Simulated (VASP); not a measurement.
Wanted: the native input for a VASP 6.6.1 run.

```yaml
Task: single point
Functional: LDA
Potentials_or_basis: VASP PAW LDA potentials, release 64 (Ba_sv, Zr_sv, O)
Cutoff: 520 eV
k_mesh: 6 × 6 × 6
Occupations: gaussian, width 0.05 eV
Spin: no spin polarisation
Dipole_correction: no
Further_INCAR_settings: ALGO = Normal; EDIFF = 1e-07; NBANDS = 28
```

The structure of BaZrO3 lies in POSCAR:

```
BaZrO3
1.0
    4.0333992921      0.0000000000      0.0000000000
    0.0000000000      4.0333992921      0.0000000000
    0.0000000000      0.0000000000      4.1474542849
Ba Zr O
1 1 3
Direct
    0.5000000000      0.5000000000      0.5000000000
    0.0000000000      0.0000000000      0.0000000000
    0.5000000000      0.0000000000      0.0000000000
    0.0000000000      0.5000000000      0.0000000000
    0.0000000000      0.0000000000      0.5000000000
```

The cell isn't the ideal one: normal strain along x -0.0275, normal strain along y -0.0275.

One way to write it, as run:

INCAR

```
SYSTEM = BaZrO3
  ALGO = Normal
  EDIFF = 1E-7
  ENCUT = 520
  ISIF = 2
  ISMEAR = 0
  LASPH = .TRUE.
  LCHARG = .FALSE.
  LREAL = .FALSE.
  LWAVE = .FALSE.
  NBANDS = 28
  NELM = 80
  PREC = Accurate
  SIGMA = 0.05
```

KPOINTS

```
k-points
0
G
  6 6 6
  0 0 0
```

Potentials or basis: VASP PAW LDA potentials, release 64 (Ba_sv, Zr_sv, O).

The run is started by

```bash
$ cat potpaw_LDA.64/Ba_sv/POTCAR potpaw_LDA.64/Zr_sv/POTCAR potpaw_LDA.64/O/POTCAR > POTCAR
$ mpirun -np 1 vasp_std > vasp.out
```

It gave:

```json
{
  "Pressure": "13.2 GPa",
  "Band gap on the k mesh": "3.15 eV, indirect (least direct gap 3.24 eV)"
}
```

Caveat: spin-orbit coupling is left out, which moves the levels of the heavy elements.

Wall time 89 s on 1 thread of Intel(R) Xeon(R) Platinum 8375C CPU @ 2.90GHz (Ice Lake) (shared host), peak memory 0.2 GiB.
